Tungsten diselenide is a layered semiconductor studied in sheets a few layers thick, and two of its zone-centre vibrations probe two very different forces. In the E1g mode the selenium planes of each layer slide against each other while tungsten stands still, so the frequency reports on the bonds within a layer. In the lowest E2g mode whole layers slide over one another, held back only by the weak coupling across the van der Waals gap.

LDA is a reasonable first choice for both. It contains no true dispersion, but its overbinding usually holds the layers of such selenides together at a slightly short distance, with a realistic resistance to sliding. Plain PBE would cost about the same and barely bind the layers. A pairwise dispersion correction restores the attraction for almost nothing extra, and a nonlocal van der Waals functional derives it from the density. A hybrid would cost many times more, chiefly to improve a band gap that is not asked for here. Spin–orbit coupling is left out: it splits the bands strongly but should hardly change the forces in a crystal with filled bands. With few atoms and high symmetry, the job takes minutes on two cores.

The measurements come from "Unveiling the complex phonon nature and phonon cascades in 1L to 5L WSe2 using multiwavelength excitation Raman scattering" (2024, doi:10.1039/d4na00399c).

| quantity, as the paper describes it | measured | unit | conditions | method | source |
| --- | --- | --- | --- | --- | --- |
| Raman mode: E1g at Gamma | 176 | cm⁻¹ | room temperature | Raman spectroscopy, 488/532 nm | this paper |
| Raman mode: E2g interlayer shear mode | 24 | cm⁻¹ | room temperature | Raman spectroscopy, 488 nm | this paper |

Both are fitted peak positions from bulk material, with a resolution of about 2 cm⁻¹. The shear line is weak, but its position is well supported: the paper also cites an earlier bulk measurement of 24 cm⁻¹. The E1g line is less straightforward, since backscattering from the layer plane forbids it in the bulk. Thin flakes have lower symmetry, which allows related modes from two layers upwards. In the bulk, resonance or the wide cone of light from the objective may let the line through. The line appears with 488 and 532 nm light but not with 785 nm. That would suit resonance with the higher excitons but does not prove it, and it is no simple contrast of on and off resonance: the paper finds 785 nm itself resonant, with the lowest exciton, in thick flakes.

The VASP run first relaxes cell and atoms (`ISIF = 3`), then displaces the atoms by 0.015 Å in both directions (`IBRION = 6`, `NFREE = 2`).

The input:

```
=== INCAR.step1 ===
SYSTEM = WSe2
PREC = Accurate
ENCUT = 600
EDIFF = 1E-8
ISMEAR = 0
SIGMA = 0.03
LREAL = .False.
LASPH = .True.
NELM = 80
ALGO = Normal
ISIF = 3
LWAVE = .False.
LCHARG = .False.
KPAR = 2
IBRION = 2
NSW = 40
EDIFFG = -0.002
=== INCAR.step2 ===
SYSTEM = WSe2
PREC = Accurate
ENCUT = 600
EDIFF = 1E-8
ISMEAR = 0
SIGMA = 0.03
LREAL = .False.
LASPH = .True.
NELM = 80
ALGO = Normal
ISIF = 2
LWAVE = .False.
LCHARG = .False.
KPAR = 2
IBRION = 6
NFREE = 2
POTIM = 0.015
NSW = 1
=== KPOINTS ===
Automatic mesh
0
Gamma
  9 9 2
  0 0 0
=== POSCAR at the start ===
WSe2
1.0
    3.2551048316     -0.0000000000      0.0000000000
   -1.6275524158      2.8190034762     -0.0000000000
    0.0000000000      0.0000000000     12.8223122444
  W               Se
     2     4
Direct
     0.3333333332999970    0.6666666667000030    0.2500000000000000
     0.6666666667000030    0.3333333332999970    0.7500000000000000
     0.3333333332999970    0.6666666667000030    0.6197343881858570
     0.6666666667000030    0.3333333332999970    0.1197343881858571
     0.3333333332999970    0.6666666667000030    0.8802656118141430
     0.6666666667000030    0.3333333332999970    0.3802656118141429
=== PAW datasets ===
W_sv Se (LDA set)
[the cell comes from an earlier relaxation]
```

Command:

```
cp INCAR.step1 INCAR
mpirun -np 2 vasp_std > vasp.out
cp CONTCAR POSCAR
cp INCAR.step2 INCAR
mpirun -np 2 vasp_std > vasp.out
```

What it prints ([...] marks what is left out):

```
--- OSZICAR ---
[last line of the first step]
   6 F= -.48493042E+02 E0= -.48493042E+02  d E =-.199595E-05
--- OUTCAR ---
The static configuration has the point symmetry D_3d.
 Subroutine INISYM returns: Found 24 space group operations
 Found     24 irreducible k-points:
[...]
   1 f  =    9.275483 THz    58.279580 2PiTHz  309.396815 cm-1    38.360299 meV
   2 f  =    9.203387 THz    57.826588 2PiTHz  306.991957 cm-1    38.062135 meV
   3 f  =    7.562963 THz    47.519500 2PiTHz  252.273303 cm-1    31.277889 meV
   4 f  =    7.479455 THz    46.994801 2PiTHz  249.487762 cm-1    30.932526 meV
   5 f  =    7.423874 THz    46.645574 2PiTHz  247.633773 cm-1    30.702661 meV
   6 f  =    7.423874 THz    46.645574 2PiTHz  247.633773 cm-1    30.702661 meV
   7 f  =    7.417953 THz    46.608376 2PiTHz  247.436293 cm-1    30.678177 meV
   8 f  =    7.417953 THz    46.608376 2PiTHz  247.436293 cm-1    30.678177 meV
   9 f  =    5.275581 THz    33.147454 2PiTHz  175.974448 cm-1    21.818041 meV
  10 f  =    5.275581 THz    33.147454 2PiTHz  175.974448 cm-1    21.818041 meV
  11 f  =    5.225850 THz    32.834985 2PiTHz  174.315597 cm-1    21.612370 meV
  12 f  =    5.225850 THz    32.834985 2PiTHz  174.315597 cm-1    21.612370 meV
  13 f  =    1.146631 THz     7.204497 2PiTHz   38.247505 cm-1     4.742084 meV
  14 f  =    0.748066 THz     4.700239 2PiTHz   24.952804 cm-1     3.093752 meV
  15 f  =    0.748066 THz     4.700239 2PiTHz   24.952804 cm-1     3.093752 meV
  16 f/i=    0.000003 THz     0.000018 2PiTHz    0.000096 cm-1     0.000012 meV
  17 f/i=    0.000003 THz     0.000018 2PiTHz    0.000096 cm-1     0.000012 meV
  18 f/i=    0.000171 THz     0.001072 2PiTHz    0.005690 cm-1     0.000705 meV
```

The run used 13 min of wall time (26 min of CPU time) on 2 MPI ranks of Intel Xeon Platinum 8488C (Sapphire Rapids), shared host; peak memory 0.61 GiB.

The D_3d in the output is the symmetry about the cell's origin; the 24 operations of the full space group belong to D_6h, in which the modes are labelled. The shear mode is the pair numbered 14 and 15, and E1g is the pair 9 and 10. Pair 11 and 12, only 1.7 cm⁻¹ lower, is the silent partner in which neighbouring layers move in the opposite phase. Frequency alone could not tell the two apart in this experiment; the eigenvectors do. For a mode as soft as the shear mode, a mesh with more than two divisions along c would be a worthwhile check.

| quantity | unit | measured | LDA: value, miss |
| --- | --- | --- | --- |
| E1g Raman mode | cm⁻¹ | 176 | 176.0, 0.0 |
| E2g interlayer shear mode | cm⁻¹ | 24 | 25.0, +1.0 (+4.0 %) |
| CPU time of the runs behind the values | min |  | 26 (Xeon 8488C) |

Both values agree within the resolution, but the zero for E1g flatters LDA. Anharmonicity and thermal expansion typically lower an optical mode of such a crystal by something like 1 % at room temperature (a recalled size), here roughly 2 cm⁻¹, and the calculation has neither. Its cell is also too small: a is 3.255 Å and c 12.82 Å, against usual values, recalled, of 3.28 and 13.0 Å. Both faults should raise the frequency, so LDA's forces at the true cell are probably a little too soft.

| quantity | unit | measured | PBE+D3(BJ): value, miss | rev-vdW-DF2: value, miss |
| --- | --- | --- | --- | --- |
| E1g Raman mode | cm⁻¹ | 176 | 172.8, −3.2 (−1.8 %) | 169.9, −6.1 (−3.5 %) |
| E2g interlayer shear mode | cm⁻¹ | 24 | 26.5, +2.5 (+10.4 %) | 22.5, −1.5 (−6.3 %) |
| CPU time of the runs behind the values | min |  | 29 (Xeon 8559C) | 62 (Xeon 6975P) |

For the shear mode the three levels cannot be ranked. PBE+D3(BJ) exceeds the resolution only slightly, and thermal softening would reduce its miss. For E1g, LDA came nearest. PBE+D3(BJ) lies 3.2 cm⁻¹ low and rev-vdW-DF2 6.1 cm⁻¹ low, both outside the resolution, and softening would lower all three without favouring either of these. Part of LDA's lead probably comes from its short cell, though, so it is no proof of better forces. The processors differ, and the CPU times establish no cheapest level. A phonon run with plain PBE did not finish in time.

The paper attributes small deviations from the theory it cites to approximations such as the treatment of three-body and long-range interactions. Here a change of functional, with its own relaxed cell, already moves E1g by 6.1 cm⁻¹, so the description of the bonds within the layer matters as well.

The computed frequencies follow the structure. E1g falls as the W–Se bond lengthens from 2.514 Å (LDA) through 2.536 Å (PBE+D3(BJ)) to 2.546 Å (rev-vdW-DF2). The shear mode falls as the gap between layers widens, from 3.024 Å (PBE+D3(BJ)) through 3.071 Å (LDA) to 3.175 Å (rev-vdW-DF2). The measured shear mode also rises from 17 cm⁻¹ in two layers to 24 cm⁻¹ in the bulk, a ratio of 1.41. Within the resolution, that is the √2 expected of rigid sheets coupled only to their nearest neighbours: a layer inside the crystal is held from both sides, a layer in a bilayer from one.

Results with r2SCAN are not shown here.
